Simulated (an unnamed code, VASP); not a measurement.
# ZrSiS in two plane-wave programs, part 2 of 2

One calculation is typed for both programs; each brings its own data sets and cutoff. How far apart do they land? The cell is taken from a series of VASP runs on this material, whose earlier steps may have relaxed, scaled or displaced it; both programs get it as it stands.

VASP 6.6.1 and the unnamed code.

So far: The starting structure; VASP: zone-centre phonons, PBEsol.

## (3) the unnamed code: zone-centre phonons, PBEsol

Level of this step: the unnamed code beside VASP: Kohn-Sham DFT, plane waves, PBEsol (unnamed code).

The unnamed code runs on its default PAW (the set named soft_2) files.

The same cell, functional, mesh and smearing now go to the unnamed code, which takes its cutoff from its data sets.

input.yaml reads:

```yaml
crystal:
  lattice:
    - [3.5167581037, 0.0, 0.0]
    - [0.0, 3.5167581037, 0.0]
    - [0.0, 0.0, 8.0508408734]
  atoms:
    - { symbol: Zr, position: [0.5, 0.0, 0.7296549075] }
    - { symbol: Zr, position: [0.0, 0.5, 0.2703450925] }
    - { symbol: S, position: [0.5, 0.0, 0.3794925939] }
    - { symbol: S, position: [0.0, 0.5, 0.6205074061] }
    - { symbol: Si, position: [0.5, 0.5, 0.0] }
    - { symbol: Si, position: [0.0, 0.0, 0.0] }
hamiltonian:
  xc: pbesol
  pseudopotentials: { kind: paw }
kpoints:
  mp_grid: { grid: [8, 8, 4] }
scf:
  occupations: { method: gaussian, width: 0.05 }
phonons:
  method: dfpt
  qpoints: [[0, 0, 0]]
```

Run with:

```sh
$ dft run input.yaml --threads 4 --pin off --max-ram 9216MiB --backend cpu --events-out ev --progress --plain --runs-dir out
```

Numbers of over 12 decimals in the logs are rounded to 6 here.

Output:

```text
zone centre: on kpoints.mp_grid the ground state, and the responses unless they are solved on pairs of k-points, stand on 75 of the mesh's 256 k-points, reduced under 4 symmetry operations, with k and −k counted as one. Each operation leaves every solved displacement unchanged or reverses it
Engine: dft, aarch64-unknown-linux-gnu
Pseudopotentials: kind: paw
Pseudopotential: Zr, paw, valence charge 12, recommended cutoff 420 eV (normal), Zr.paw
Pseudopotential: S, paw, valence charge 6, recommended cutoff 420 eV (normal), S.paw
Pseudopotential: Si, paw, valence charge 4, recommended cutoff 420 eV (normal), Si.paw
Functional definition: PBEsol
  exchange = pbesol_x
  correlation = pbesol_c
Crystal: 6 atoms, lattice volume = 99.569 Å³
Basis set: ecut = 420 eV, 1943 PW (Γ), exchange–correlation on 48×48×108 points (8 copies of the dense FFT grid, shifted against one another)
Bands: 28, of which v1, the nominal top of the filled ones, is band 22 counted from 1 (21 counted from 0)
Symmetry: 16 space group operations
k-points: 75 of 256 (irreducible under 4 space group operations, time reversal used)
Non-local potential: Zr, projectors of the file, l = 0: 3, l = 1: 2, l = 2: 2, l = 3: 2
Non-local potential: S, projectors of the file, l = 0: 2, l = 1: 2, l = 2: 2
Non-local potential: Si, projectors of the file, l = 0: 2, l = 1: 2, l = 2: 2
PAW form: soft (Blöchl's): semilocal exchange-correlation on the pseudo side does not see the compensation charge
PAW frozen core: Zr, regenerated for the run's functional, and the local potential with it (the file was generated under x = pbe(κ = 0.804, μ = 0.219515), c = pbe(β = 0.066725))
PAW frozen core: S, regenerated for the run's functional, and the local potential with it (the file was generated under x = pbe(κ = 0.804, μ = 0.219515), c = pbe(β = 0.066725))
PAW frozen core: Si, regenerated for the run's functional, and the local potential with it (the file was generated under x = pbe(κ = 0.804, μ = 0.219515), c = pbe(β = 0.066725))
PAW one-centre angular grid: Zr, 590 points (default); XC on 64 Gauss nodes
PAW one-centre angular grid: S, 110 points (default); XC on 64 Gauss nodes
PAW one-centre angular grid: Si, 110 points (default); XC on 64 Gauss nodes
Initial density: superposition of atomic densities (neutral atoms: chi_scale 0, normalization atom), corrected by the library's trained network
Initial wavefunctions: pseudopotential atomic-orbital guess
Functional: x = pbesol(κ = 0.804, μ = 0.123457), c = pbesol(β = 0.046)
SCF iter   1: F=—  HF=-11278.105157 eV  |F-HF|=—  |Δ(HF+E_count)|=         —  Δρ=5.80e-3  dr2=5.13e-2  ethr=1.77e-3  ⟨swp⟩=6.1  Hψ=9983  notcnv=0
preconditioner: auto → Resta (q_TF=auto, 2.381 Å⁻¹)  ε∞=7.6  [insulator: Δε(μ)=0.091 eV  Ē_g=7.683 eV  σ=0.050 eV  W_gap=0.77  n_scr=26 (ndim 8)  ℏωp=19.7 eV  f_vac=0.000  D(μ)=0.61/eV (n_scr^D=2)  ε∞_Penn≈7.6]
SCF iter   2: F=—  HF=-11278.097090 eV  |F-HF|=—  |Δ(HF+E_count)|=   8.07e-3  Δρ=2.53e-3  dr2=4.40e-3  ethr=1.17e-4  ⟨swp⟩=2.4  Hψ=3476  notcnv=0  defer=64
SCF iter   3: F=—  HF=-11278.097418 eV  |F-HF|=—  |Δ(HF+E_count)|=   3.28e-4  Δρ=9.38e-4  dr2=5.75e-4  ethr=1.00e-5  ⟨swp⟩=2.5  Hψ=3071  notcnv=0  defer=64
SCF iter   4: F=—  HF=-11278.097513 eV  |F-HF|=—  |Δ(HF+E_count)|=   9.51e-5  Δρ=9.83e-5  dr2=6.64e-6  ethr=1.31e-6  ⟨swp⟩=2.9  Hψ=3576  notcnv=0  defer=64
SCF iter   5: F=—  HF=-11278.097511 eV  |F-HF|=—  |Δ(HF+E_count)|=   1.59e-6  Δρ=2.71e-5  dr2=7.08e-7  ethr=1.51e-8  ⟨swp⟩=2.5  Hψ=3147  notcnv=0  defer=64
SCF iter   6: F=—  HF=-11278.097510 eV  |F-HF|=—  |Δ(HF+E_count)|=   1.29e-6  Δρ=5.18e-6  dr2=2.34e-8  ethr=1.61e-9  ⟨swp⟩=2.2  Hψ=2722  notcnv=0  defer=64
SCF iter   7: F=—  HF=-11278.097510 eV  |F-HF|=—  |Δ(HF+E_count)|=   7.77e-9  Δρ=9.14e-7  dr2=1.04e-9  ethr=5.31e-11  ⟨swp⟩=2.0  Hψ=2966  notcnv=0  defer=64
SCF iter   8: F=—  HF=-11278.097510 eV  |F-HF|=—  |Δ(HF+E_count)|=  8.91e-11  Δρ=1.69e-7  dr2=2.47e-11  ethr=2.36e-12  ⟨swp⟩=2.0  Hψ=2720  notcnv=0  defer=64
SCF iter   9: F=-11278.097510 eV  HF=-11278.097510 eV  |F-HF|=1.82e-12  |Δ(HF+E_count)|=  7.28e-12  Δρ=2.56e-8  dr2=5.20e-13  ethr=1.00e-12  ⟨swp⟩=9.3  Hψ=10036  notcnv=0
SCF 1 converged in 9 iterations: F = -11278.097510 eV  dr2 = 5.20e-13
  greatest PAW one-centre occupation: 0.996 electrons in one spin orbital (limit 2), on the Zr atom at site 1 (counted from 0), in its partial waves of l = 0
DFPT response loops at Γ: preconditioner auto → Kerker (q_TF=auto, 2.381 Å⁻¹) (partly filled bands, converged f_vac=0.000); β = 1.00, the filter's whole step (`scf.mixing.beta` (0.50) is not read by the response loops under this deck's `scf.mixing.preconditioner`; to damp them name `kerker` or `kerker_dos`, under which they read `scf.mixing.beta`, and type it under 1.00, their step now; both keys bind the ground state too); Broyden in place of MSR1
SCF converged after 9 iterations
Free energy (F): -11278.097510 eV
Harris-Foulkes:  -11278.097510 eV  (|F-HF|=1.82e-12)
Internal energy: -11278.096612 eV  (E = F + TS)
E sigma→0 (E₀):  -11278.097061 eV
Entropy (-TS):   -0.000897 eV (-0.150 meV/atom)
Fermi energy:    13.059466 eV
--- Per-component energies (eV) ---
  E_band       = -118.339054
  E_kinetic    = 970.937987
  E_local      = -1587.687876  (includes V_loc(G=0)·N_el)
  E_nonlocal   = 269.494236
  E_hartree    = 532.450741
  E_xc         = -629.800961
  E_vxc        = -658.781999  (∫ρ·V_xc dr)
  E_paw        = -7965.872691  (= ΣΔE_a)
  E_vpaw       = -177.202953  (= ΣTr[D̂ρ^β])
  E_aug_tail   = 0.000062  (compensation charges beyond the density's cutoff)
  E_ewald      = -2868.136570
  E_core_change = 0.518461  (= ΣΔE_core)
  E_smearing   = -0.000897  (= −TS)
  E_closure    = -0.000000  (closes the sum)
  Σ components = -11278.097510   (vs F -11278.097510, Δ=0.00e0)
--- Band table (eV; the first three rows and the last of 75) ---
  k-point 0: bands = [... 18 lower, 10.6412, 10.8448, 10.8448, 11.7197, 13.1227, 13.7991, 14.2653, 14.2653, ... 2 higher]
  k-point 1: bands = [... 18 lower, 10.5119, 10.8909, 10.8909, 11.0793, 13.4067, 14.0165, 14.3012, 14.3700, ... 2 higher]
  k-point 2: bands = [... 18 lower, 10.2641, 10.3584, 10.9254, 10.9254, 14.1372, 14.2622, 14.3429, 14.4414, ... 2 higher]
  k-point 74: bands = [... 18 lower, 9.2137, 9.2137, 10.7610, 10.7610, 14.1190, 14.1190, 16.0165, 16.0165, ... 2 higher]
--- Phonons (Γ-DFPT): 6 representative perturbations + reference, on 75 of 256 k-points (Σ response iterations 18) ---
  k mesh reduced under 4 symmetry operations, with k and −k counted as one. Each operation leaves every solved displacement unchanged or reverses it
  ASR residual: 7.633e-5 → 0.000e0 eV/Å²; symmetrization residual: 3.684e-6 eV/Å²
  ASR residual per site (eV/Å²): 1.53e-5 1.53e-5 7.63e-5 7.63e-5 9.65e-6 9.65e-6
  Γ frequencies (cm⁻¹): 0.00 0.00 0.00 132.39 132.39 195.13 195.13 204.49 272.65 286.70 286.70 291.95 307.33 319.66 319.66 341.20 359.97 359.97
  non-analytic LO–TO correction: not included (Born effective charges unavailable; polar crystals: no LO–TO splitting at Γ)
--- Phonons (arbitrary-q DFPT): 1 explicit q-point ---
  q = [0, 0, 0] (of the zone-centre solve; hermiticity 4.88e-7, symmetrization 1.04e-14): 0.00 0.00 0.00 132.39 132.39 195.13 195.13 204.49 272.65 286.70 286.70 291.95 307.33 319.66 319.66 341.20 359.97 359.97
  sum rule: each row above includes the acoustic sum rule's correction from the zone centre's row sums; it moved no ω² by more than (0.80 cm⁻¹)²
```

The job ended after 58 s (4 threads of Arm Neoverse N1, shared host; peak memory 1.1 GiB).

## (4) Comparison

Known differences besides the potentials themselves: the cutoff is 420 eV in the unnamed code and 450 eV in VASP; the unnamed code makes its cores anew for this functional, VASP keeps those of its PBE data sets; VASP uses finite displacements, the unnamed code perturbation theory. Total energies have different zeros and are not compared.

Both answers:

```csv
quantity,unnamed code,VASP,difference
optical mode 1 to 2 (cm⁻¹),132.4,132.5,-0.11 %
optical mode 3 to 4 (cm⁻¹),195.1,195.5,-0.17 %
optical mode 5 (cm⁻¹),204.5,205.0,-0.26 %
optical mode 6 (cm⁻¹),272.6,272.7,-0.03 %
optical mode 7 to 8 (cm⁻¹),286.7,287.7,-0.35 %
optical mode 9 (cm⁻¹),291.9,291.6,+0.12 %
optical mode 10 (cm⁻¹),307.3,307.7,-0.12 %
optical mode 11 to 12 (cm⁻¹),319.7,320.5,-0.26 %
optical mode 13 (cm⁻¹),341.2,342.1,-0.26 %
optical mode 14 to 15 (cm⁻¹),360.0,361.0,-0.28 %
```

Modes are paired by rising frequency and degeneracy, not by their patterns, so a pair may still set unlike modes beside each other.

## (5) the unnamed code: zone-centre phonons, PBEsol with D3(BJ)

Second derivatives magnify differences that forces hide, and they need a tight electronic threshold. The cell compared in this pair holds 96.47 Å³, against 99.57 Å³ for the pair before.

The cell is taken from a series of VASP runs on this material, whose earlier steps may have relaxed, scaled or displaced it; both programs get it as it stands.

input.yaml, the sections that differ from step 3:

```yaml
crystal:
  lattice:
    - [3.482166957, 0.0, 0.0]
    - [0.0, 3.482166957, 0.0]
    - [0.0, 0.0, 7.9561605536]
  atoms:
    - { symbol: Zr, position: [0.5, 0.0, 0.7287738036] }
    - { symbol: Zr, position: [0.0, 0.5, 0.2712261964] }
    - { symbol: S, position: [0.5, 0.0, 0.3804061848] }
    - { symbol: S, position: [0.0, 0.5, 0.6195938152] }
    - { symbol: Si, position: [0.5, 0.5, 0.0] }
    - { symbol: Si, position: [0.0, 0.0, 0.0] }
hamiltonian:
  xc: pbesol
  pseudopotentials: { kind: paw }
  dispersion: d3bj
# kpoints, scf, phonons: as in step 3
```

Output:

```text
[...]
Crystal: 6 atoms, lattice volume = 96.472 Å³
Basis set: ecut = 420 eV, 1887 PW (Γ), exchange–correlation on 48×48×108 points (8 copies of the dense FFT grid, shifted against one another)
Bands: 28, of which v1, the nominal top of the filled ones, is band 22 counted from 1 (21 counted from 0)
Symmetry: 16 space group operations
k-points: 75 of 256 (irreducible under 4 space group operations, time reversal used)
[...]
pairwise dispersion correction: d3bj (s6 = 1.0, s8 = 2.9491, a1 = 0.4466, a2_bohr = 6.1742), with the weights of each atom's references fixed at the reference crystal's, and the forces and stress that the weights' published response gives there kept as a pressure on the atom's counted neighbours (hamiltonian.dispersion)
  ASR residual per site (eV/Å²): 1.93e-5 1.93e-5 5.34e-5 5.34e-5 6.74e-6 6.74e-6
[...]
--- Phonons (arbitrary-q DFPT): 1 explicit q-point ---
[...]
[key lines of the parts left out:]
SCF converged after 9 iterations
Free energy (F): -11280.846605 eV
Fermi energy:    13.567042 eV
```

The job ended after 59 s (4 threads; peak memory 1.1 GiB).

## (6) VASP: zone-centre phonons, PBEsol with D3(BJ)

The same cell, functional, mesh and smearing now go to VASP, with its own data sets and cutoff.

INCAR reads:

```
SYSTEM = ZrSiS
PREC = Accurate
ENCUT = 450
EDIFF = 1E-08
NELM = 100
ISMEAR = 0
SIGMA = 0.05
LREAL = .FALSE.
ALGO = Normal
GGA = PS
IVDW = 12
NBANDS = 28
LASPH = .TRUE.
LORBIT = 11
LWAVE = .FALSE.
LCHARG = .FALSE.
KPAR = 8
IBRION = 6
NFREE = 2
POTIM = 0.015
NSW = 1
ISIF = 2
```

POSCAR reads:

```
ZrSiS
1.0
    3.4821669570      0.0000000000      0.0000000000
    0.0000000000      3.4821669570      0.0000000000
    0.0000000000      0.0000000000      7.9561605536
Zr S Si
2 2 2
Direct
    0.5000000000      0.0000000000      0.7287738036
    0.0000000000      0.5000000000      0.2712261964
    0.5000000000      0.0000000000      0.3804061848
    0.0000000000      0.5000000000      0.6195938152
    0.5000000000      0.5000000000      0.0000000000
    0.0000000000      0.0000000000      0.0000000000
```

KPOINTS reads:

```
Automatic mesh
0
Gamma
8 8 4
0 0 0
```

The projector-augmented-wave data sets are Zr_sv, S and Si (PBE family, release 64).

Run with:

```sh
$ mpirun -np 8 vasp_std
```

Output:

```text
[banner, memory and clock lines left out]
running    8 mpi-ranks, on    1 nodes
[...]
[... a notice as in an earlier step ...]

 [... a notice as in an earlier step ...]

 LDA part: xc-table for (Slater+PW92), standard interpolation
 POSCAR, INCAR and KPOINTS ok, starting setup
[...]
entering main loop
       N       E                     dE             d eps       ncg     rms          rms(c)
DAV:   1     0.300644874100E+03    0.30064E+03   -0.20482E+04  2520   0.132E+03
DAV:   2    -0.236684041243E+02   -0.32431E+03   -0.31723E+03  3056   0.352E+02
DAV:   3    -0.477379377341E+02   -0.24070E+02   -0.23893E+02  4180   0.778E+01
DAV:   4    -0.490248838793E+02   -0.12869E+01   -0.12848E+01  3532   0.168E+01
[...]
DAV:  13    -0.463953857571E+02    0.11747E-05   -0.20532E-06  3772   0.908E-03    0.105E-03
DAV:  14    -0.463953857617E+02   -0.45684E-08   -0.11506E-07  3492   0.187E-03    0.606E-04
DAV:  15    -0.463953857689E+02   -0.71914E-08   -0.74094E-09  2068   0.544E-04
   1 F= -.49184951E+02 E0= -.49184513E+02  d E =-.874929E-03
[... from here on, the cycles between the ionic steps are left out ...]
   5 F= -.49183084E+02 E0= -.49182581E+02  d E =-.100535E-02
   6 F= -.49183846E+02 E0= -.49183409E+02  d E =-.873973E-03
   7 F= -.49183846E+02 E0= -.49183409E+02  d E =-.873961E-03
   8 F= -.49183992E+02 E0= -.49183574E+02  d E =-.836385E-03
   9 F= -.49183958E+02 E0= -.49183528E+02  d E =-.861193E-03
  10 F= -.49183908E+02 E0= -.49183465E+02  d E =-.886865E-03
  11 F= -.49183908E+02 E0= -.49183465E+02  d E =-.886865E-03
  12 F= -.49183786E+02 E0= -.49183347E+02  d E =-.878707E-03
  13 F= -.49183786E+02 E0= -.49183347E+02  d E =-.878714E-03
 Finite differences progress:
  Degree of freedom:   6/  6
  Displacement:        2/  2
  Total:              12/ 12
```

OUTCAR, selected parts (step 6):

```text
 Edisp (eV)   -2.78957

  FREE ENERGIE OF THE ION-ELECTRON SYSTEM (eV)
  ---------------------------------------------------
  free  energy   TOTEN  =       -49.1837861409 eV

  energy  without entropy=      -49.1829074270  energy(sigma->0) =      -49.18334678

[... 1 part as in an earlier step ...]

[... 1 further part left out ...]
[key lines of the parts left out:]
E-fermi :  10.4957
```

## (7) Comparison

What differs besides the data sets and the points named for the pairs above, as far as they apply: the unnamed code takes the dispersion share of the force constants at frozen C6 weights, VASP differentiates the full forces. Total energies have different zeros and are not compared.

The two programs side by side:

```csv
quantity,unnamed code,VASP,difference
optical mode 1 to 2 (cm⁻¹),136.1,136.2,-0.13 %
optical mode 3 to 4 (cm⁻¹),202.6,203.0,-0.20 %
optical mode 5 (cm⁻¹),220.8,221.4,-0.30 %
optical mode 6 (cm⁻¹),287.7,287.8,-0.05 %
optical mode 7 (cm⁻¹),294.7,295.6,-0.31 %
optical mode 8 to 9 (cm⁻¹),305.2,306.2,-0.34 %
optical mode 10 (cm⁻¹),316.4,316.8,-0.14 %
optical mode 11 to 12 (cm⁻¹),338.2,339.1,-0.27 %
optical mode 13 (cm⁻¹),356.9,357.9,-0.27 %
optical mode 14 to 15 (cm⁻¹),383.1,384.2,-0.28 %
```

Modes are paired by rising frequency and degeneracy, not by their patterns, so a pair may still set unlike modes beside each other.

## (8) Outcome

| Property | Result |
| --- | --- |
| r.m.s. difference of the optical zone-centre modes, each program's sorted by frequency (zone-centre phonons, PBEsol) | 0.69 cm⁻¹ |
| r.m.s. difference of the optical zone-centre modes, each program's sorted by frequency (zone-centre phonons, PBEsol with D3(BJ)) | 0.77 cm⁻¹ |

In words: The r.m.s. difference of the optical zone-centre modes, each program's sorted by frequency is 0.69 cm⁻¹ (zone-centre phonons, PBEsol). Such differences can come from data sets, numerical settings and the points named under the comparisons, not from the functional's error against experiment.

[Lines on the potential files, build, host, timing and source positions are cut from VASP's logs without a mark.]

[Logs are printed without paths, hosts, clocks, repeated set-up lines and the standing remarks that a program may print on its own settings, such as how far it seeks lower states.]

[Hosts, paths, dates, database ids (printed as entryN), source tags and the programs' standing remarks are cut or masked in the printed files.]
